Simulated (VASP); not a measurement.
# Pb2Au (I4/mcm) in VASP: single point with r2SCAN

Aim: the single point of Pb2Au with r2SCAN.

Program: VASP 6.6.1. These are calculated values, not measurements. Logs are shortened: lines on timing, memory, paths and dates and some standing lists are left out, and cuts for length are marked.

## (1) The cell of the first run

Symmetry: I4/mcm, No. 140, tetragonal system. The conventional cell has a = 7.424 Å, b = 7.424 Å, c = 5.722 Å, α = 90.00°, β = 90.00°, γ = 90.00°. Within 4.1 Å of Pb (site symmetry m2m) lie 4 Au at 3.13 Å and 11 Pb at 3.37 to 3.94 Å. Au (site symmetry 422) has 2 Au at 2.86 Å and 8 Pb at 3.13 Å within 3.8 Å.

## (2) Single point, r2SCAN

Input file POSCAR:

```
Pb2Au
1.0
   -3.7118573510      3.7118573510      2.8609466625
    3.7118573510     -3.7118573510      2.8609466625
    3.7118573510      3.7118573510     -2.8609466625
Pb Au
4 2
Direct
    0.6605433144      0.1605433144      0.8210866288
    0.1605433144      0.3394566856      0.5000000000
    0.3394566856      0.8394566856      0.1789133712
    0.8394566856      0.6605433144      0.5000000000
    0.2500000000      0.2500000000      0.0000000000
    0.7500000000      0.7500000000      0.0000000000
```

Input file INCAR.step1:

```
ALGO     = Normal         # electronic algorithm
EDIFF    = 1E-4           # SCF threshold, eV
ENCUT    = 520            # plane-wave cutoff, eV
GGA      = PE             # functional
ISMEAR   = -1             # smearing method
LASPH    = T              # aspherical terms in the spheres
LCHARG   = F              # write CHGCAR
LREAL    = F              # projectors in reciprocal space
LWAVE    = T              # write WAVECAR
NBANDS   = 48             # bands
NELM     = 100            # most SCF steps
PREC     = Accurate       # precision mode
SIGMA    = 0.1            # smearing width, eV
```

Input file INCAR.step2:

```
ALGO     = Normal         # electronic algorithm
EDIFF    = 1E-6           # SCF threshold, eV
ENCUT    = 520            # plane-wave cutoff, eV
ISIF     = 2              # what is computed and relaxed
ISMEAR   = -1             # smearing method
ISTART   = 1            
LASPH    = T              # aspherical terms in the spheres
LCHARG   = F              # write CHGCAR
LMIXTAU  = T            
LREAL    = F              # projectors in reciprocal space
LWAVE    = F              # write WAVECAR
METAGGA  = R2SCAN         # meta-GGA
NBANDS   = 48             # bands
NELM     = 100            # most SCF steps
PREC     = Accurate       # precision mode
SIGMA    = 0.1            # smearing width, eV
```

Input file KPOINTS:

```
k-points
0
Gamma
  7 7 7
```

Potentials or basis: VASP PAW PBE potentials, release 64 (Pb_d, Au).

The run is started by

```console
> cat potpaw_PBE.64/Pb_d/POTCAR potpaw_PBE.64/Au/POTCAR > POTCAR
> cp INCAR.step1 INCAR
> mpirun -np 1 vasp_std > vasp.out
> cp INCAR.step2 INCAR
> mpirun -np 1 vasp_std > vasp.out
```

OUTCAR:

```text
EDIFF = 1E-6
   ENCUT = 520
   ISIF = 2
   ISMEAR = -1
   ISTART = 1
   LASPH = T
   LREAL = F
   METAGGA = R2SCAN
   NELM = 100
   PREC = Accurate

 ion  position               nearest neighbor table
   1  0.661  0.161  0.821-   5 3.13   6 3.13   5 3.13   6 3.13   3 3.37   3 3.42   3 3.42   4 3.72
                             2 3.72   2 3.72   4 3.72   4 3.94   2 3.94   2 3.94   4 3.94
   2  0.161  0.339  0.500-   6 3.13   5 3.13   5 3.13   6 3.13   4 3.37   4 3.42   4 3.42   3 3.72
                             1 3.72   1 3.72   3 3.72   1 3.94   3 3.94   1 3.94   3 3.94
   3  0.339  0.839  0.179-   5 3.13   6 3.13   5 3.13   6 3.13   1 3.37   1 3.42   1 3.42   2 3.72
                             4 3.72   4 3.72   2 3.72   2 3.94   4 3.94   4 3.94   2 3.94
   4  0.839  0.661  0.500-   5 3.13   6 3.13   6 3.13   5 3.13   2 3.37   2 3.42   2 3.42   1 3.72
                             1 3.72   3 3.72   3 3.72   1 3.94   3 3.94   3 3.94   1 3.94
   5  0.250  0.250  0.000-   6 2.86   6 2.86   1 3.13   2 3.13   3 3.13   4 3.13   2 3.13   4 3.13
                             1 3.13   3 3.13
   6  0.750  0.750  0.000-   5 2.86   5 2.86   1 3.13   3 3.13   4 3.13   3 3.13   4 3.13   1 3.13
                             2 3.13   2 3.13

  LATTYP: Found a body centered tetragonal cell.
 ALAT       =     7.4237147020
 C/A-ratio  =     0.7707587851

  Lattice vectors:

 A1 = (  -3.7118573510,   3.7118573510,   2.8609466625)
 A2 = (   3.7118573510,  -3.7118573510,   2.8609466625)
 A3 = (   3.7118573510,   3.7118573510,  -2.8609466625)

Analysis of symmetry for initial positions (statically):
=====================================================================
 Subroutine PRICEL returns:
 Original cell was already a primitive cell.

 Routine SETGRP: Setting up the symmetry group for a
 body centered tetragonal supercell.

 Subroutine GETGRP returns: Found 16 space group operations
 (whereof  8 operations were pure point group operations)
 out of a pool of 16 trial point group operations.

The static configuration has the point symmetry C_4h.
 The point group associated with its full space group is D_4h.

Analysis of symmetry for dynamics (positions and initial velocities):
=====================================================================
 Subroutine PRICEL returns:
 Original cell was already a primitive cell.

 Routine SETGRP: Setting up the symmetry group for a
 body centered tetragonal supercell.

 Subroutine GETGRP returns: Found 16 space group operations
 (whereof  8 operations were pure point group operations)
 out of a pool of 16 trial point group operations.

The dynamic configuration has the point symmetry C_4h.
 The point group associated with its full space group is D_4h.

 Subroutine INISYM returns: Found 16 space group operations
 (whereof  8 operations are pure point group operations),
 and found     1 'primitive' translations

----------------------------------------------------------------------------------------

                                     Primitive cell

  volume of cell :     157.6712

  direct lattice vectors                    reciprocal lattice vectors
    -3.711857351  3.711857351  2.860946662     0.000000000  0.134703452  0.174767327
     3.711857351 -3.711857351  2.860946662     0.134703452  0.000000000  0.174767327
     3.711857351  3.711857351 -2.860946662     0.134703452  0.134703452  0.000000000

  length of vectors
     5.978359791  5.978359791  5.978359791     0.220655022  0.220655022  0.190499449

  position of ions in fractional coordinates (direct lattice)
     0.660543314  0.160543314  0.821086629
     0.160543314  0.339456686  0.500000000
     0.339456686  0.839456686  0.178913371
     0.839456686  0.660543314  0.500000000
     0.250000000  0.250000000  0.000000000
     0.750000000  0.750000000  0.000000000

  ion indices of the primitive-cell ions
   primitive index   ion index
                 1           1
                 2           2
                 3           3
                 4           4
                 5           5
                 6           6

----------------------------------------------------------------------------------------

 KPOINTS: k-points

Automatic generation of k-mesh.
 Grid dimensions read from file:
 generate k-points for:    7    7    7

 Generating k-lattice:

  Cartesian coordinates                     Fractional coordinates (reciprocal lattice)
     0.000000000  0.019243350  0.024966761     0.142857143  0.000000000  0.000000000
     0.019243350  0.000000000  0.024966761     0.000000000  0.142857143  0.000000000
     0.019243350  0.019243350  0.000000000     0.000000000  0.000000000  0.142857143

  Length of vectors
     0.031522146  0.031522146  0.027214207

  Shift w.r.t. Gamma in fractional coordinates (k-lattice)
     0.000000000  0.000000000  0.000000000

 Subroutine IBZKPT returns following result:
 ===========================================

 Found     40 irreducible k-points:

 Following reciprocal coordinates:
            Coordinates               Weight
  0.000000  0.000000  0.000000      1.000000
  0.142857 -0.000000  0.000000      8.000000
  0.285714 -0.000000  0.000000      8.000000
  0.428571 -0.000000  0.000000      8.000000
  0.142857  0.142857  0.000000      8.000000
  0.285714  0.142857  0.000000     16.000000
[... 16 lines left out ...]
 -0.142857  0.285714  0.142857      8.000000
 -0.428571  0.428571  0.142857      8.000000
 [... further k-points ...]
   k-points           NKPTS =     40   k-points in BZ     NKDIM =     40   number of bands    NBANDS=     48
   number of dos      NEDOS =    301   number of ions     NIONS =      6
   total plane-waves  NPLWV = 110592
   dimension x,y,z NGX =    48 NGY =   48 NGZ =   48
   dimension x,y,z NGXF=    96 NGYF=   96 NGZF=   96
   ions per type =               4   2
   NGX,Y,Z   is equivalent  to a cutoff of  13.35, 13.35, 13.35 a.u.
   NGXF,Y,Z  is equivalent  to a cutoff of  26.70, 26.70, 26.70 a.u.
 SYSTEM =  unknown system
   PREC   = accura    normal or accurate (medium, high low for compatibility)
   ISTART =      1    job   : 0-new  1-cont  2-samecut
   ICHARG =      0    charge: 1-file 2-atom 10-const
   ISPIN  =      1    spin polarized calculation?
   LNONCOLLINEAR =      F non collinear calculations
   LSORBIT =      F    spin-orbit coupling
   LASPH  =      T    aspherical Exc in radial PAW
   ENCUT  =  520.0 eV  38.22 Ry    6.18 a.u.  11.12 11.12 11.12*2*pi/ulx,y,z
   NELM   =    100;   NELMIN=  2; NELMDL=  0     # of ELM steps
   EDIFF  = 0.1E-05   stopping-criterion for ELM
   LREAL  =      F    real-space projection
   EDIFFG = 0.1E-04   stopping-criterion for IOM
   NSW    =      0    number of steps for IOM
   IBRION =     -1    ionic relax: 0-MD 1-quasi-New 2-CG
   NFREE  =      0    steps in history (QN), initial steepest desc. (CG)
   ISIF   =      2    stress and relaxation
   ISYM   =      2    0-nonsym 1-usesym 2-fastsym
   POTIM  = 0.5000    time-step for ionic-motion
   TEBEG  =    0.0;   TEEND  =   0.0 temperature during run
   PSTRESS=    0.0 pullay stress
   NELECT =      78.0000    total number of electrons
   NUPDOWN=      -1.0000    fix difference up-down
   EMIN   =  10.00;   EMAX   =-10.00  energy-range for DOS
   EFERMI =   0.00;   METHOD = LEGACY
   ISMEAR =    -1;   SIGMA  =   0.10  broadening in eV -4-tet -1-fermi 0-gaus
   EFERMI_NEDOS =   21; number of points for ismear=-14 and -15
   IALGO  =     38    algorithm
   IMIX   =      4    mixing-type and parameters
     AMIX     =   0.40;   BMIX     =  1.00
     AMIX_MAG =   1.60;   BMIX_MAG =  1.00
  volume/ion in A,a.u.               =      26.28       177.34
  Fermi-wavevector in a.u.,A,eV,Ry     =   1.294759  2.446740 22.808818  1.676401
  Thomas-Fermi vector in A             =   2.426322
   LORBIT       =      0    0 simple, 1 ext, 2 COOP (PROOUT), +10 PAW based schemes
   METAGGA = R2SCAN    functional components
   LHFCALC =     F    Hartree Fock is set to
   AEXX    =    0.0000 exact exchange contribution
   IVDW    =     0    specifies the selected vdW correction
   LEPSILON=     F    determine dielectric tensor
   LRPA    =     F    only Hartree local field effects (RPA)
 non-spin polarized calculation
  energy-cutoff  :      520.00
  volume of cell :      157.67
 maximum number of plane-waves:      4265
 NGX is ok and might be reduce to    48
   NGX = 23   NGY = 23   NGZ = 23

 number of electron      78.0000004 magnetization

 Free energy of the ion-electron system (eV)
  ---------------------------------------------------
  ext. energy  EPLUGINS =         0.00000000
  ---------------------------------------------------
  free energy    TOTEN  =      -326.83629735 eV

  energy without entropy =     -326.75711612  energy(sigma->0) =     -326.79670674

 E-fermi :   7.5430     XC(G=0): -11.4053

 val. band max:        7.4972455009   @ k =  -0.4286   0.1429   0.0000
 cond. band min:       7.5515533564   @ k =  -0.4286   0.4286   0.1429
 fundamental gap:      0.0543078555
 Fermi energy:         7.5429697093

 k-point     1 :       0.0000    0.0000    0.0000
  band No.  band energies     occupation
      1     -10.2082      2.00000
      2     -10.1730      2.00000
      3     -10.1535      2.00000
      4     -10.1535      2.00000
      5     -10.1441      2.00000
      6     -10.1441      2.00000
[... 40 lines left out ...]
     47      11.2390      0.00000
     48      14.5190      0.00000

 k-point     2 :       0.1429   -0.0000    0.0000
  band No.  band energies     occupation
      1     -10.1939      2.00000
      2     -10.1874      2.00000
      3     -10.1850      2.00000
      4     -10.1583      2.00000
      5     -10.1536      2.00000
      6     -10.1394      2.00000
[... 40 lines left out ...]
     47      12.2060      0.00000
     48      13.4943      0.00000

 k-point     3 :       0.2857   -0.0000    0.0000
  band No.  band energies     occupation
      1     -10.2150      2.00000
      2     -10.1977      2.00000
      3     -10.1804      2.00000
      4     -10.1596      2.00000
      5     -10.1531      2.00000
      6     -10.1393      2.00000
[... 1060 lines left out ...]
     47      11.8393      0.00000
     48      13.5001      0.00000

 k-point    24 :      -0.4286    0.4286    0.1429
  band No.  band energies     occupation
      1     -10.2319      2.00000
      2     -10.2231      2.00000
      3     -10.1733      2.00000
      4     -10.1704      2.00000
      5     -10.1612      2.00000
      6     -10.1450      2.00000
[... 40 lines left out ...]
     47      11.8087      0.00000
     48      12.2028      0.00000

 [... further k-points ...]

------------------------ aborting loop because EDIFF is reached ----------------------------------------

  FORCE on cell =-STRESS in cart. coord.  units (eV):
  Direction    XX          YY          ZZ          XY          YZ          ZX
  --------------------------------------------------------------------------------------
  -------------------------------------------------------------------------------------
  Total        0.0218500      0.0218500      0.0028726      0.0000000      0.0000000     -0.0000000
  in kB        0.2220285      0.2220285      0.0291895      0.0000000      0.0000000     -0.0000000
  external PRESSURE =       0.1577488 kB  Pullay stress =       0.0000000 kB

 VOLUME and BASIS-vectors are now :
 -----------------------------------------------------------------------------
  energy-cutoff  :      520.00
  volume of cell :      157.67
      direct lattice vectors                 reciprocal lattice vectors
    -3.711857351  3.711857351  2.860946662     0.000000000  0.134703452  0.174767327
     3.711857351 -3.711857351  2.860946662     0.134703452  0.000000000  0.174767327
     3.711857351  3.711857351 -2.860946662     0.134703452  0.134703452  0.000000000

 POSITION                                       TOTAL-FORCE (eV/Angst)
 -----------------------------------------------------------------------------------
      1.19183      4.90369      0.00000        -0.002748     -0.002748      0.000000
      2.52003      1.19183      0.00000         0.002748     -0.002748      0.000000
      2.52003     -1.19183      2.86095         0.002748      0.002748     -0.000000
      1.19183      2.52003      2.86095        -0.002748      0.002748      0.000000
      0.00000      0.00000      1.43047        -0.000000     -0.000000     -0.000000
      0.00000      0.00000      4.29142         0.000000     -0.000000     -0.000000
 -----------------------------------------------------------------------------------
    total drift:                               -0.000000      0.000000     -0.000000

  FREE ENERGIE OF THE ION-ELECTRON SYSTEM (eV)
  ---------------------------------------------------
  free  energy   TOTEN  =      -326.8362973533 eV

  energy  without entropy=     -326.7571161240  energy(sigma->0) =     -326.79670674
```

It took 19 min on 1 thread of Intel Xeon 8259CL, shared host; peak memory 0.51 GiB.

Results:

- Free energy: -326.8363 eV
- Pressure: 0.0 GPa
- Largest force: 0.004 eV/Å
- Band gap on the k mesh: zero (bands 39 and 40 overlap by 2.59 eV)

Forces on the atoms (eV/Å):
```
Pb  -0.003 -0.003  0.000
Pb   0.003 -0.003  0.000
Pb   0.003  0.003  0.000
Pb  -0.003  0.003  0.000
Au   0.000  0.000  0.000
Au   0.000  0.000  0.000
```

Levels at points of the mesh, in eV from the Fermi level:
```tsv
k point	band 37	band 38	band 39	band 40	band 41	band 42
(0.00, 0.00, 0.00)	-1.66	-1.53	-1.53	-1.35	-1.09	0.19
```

Caveat: the PAW data sets were made with another functional, which shifts forces and pressure a little; spin-orbit coupling is left out, which moves the levels of the heavy elements.

The gap in the log of VASP goes by the Fermi energy; the results here count the filled bands.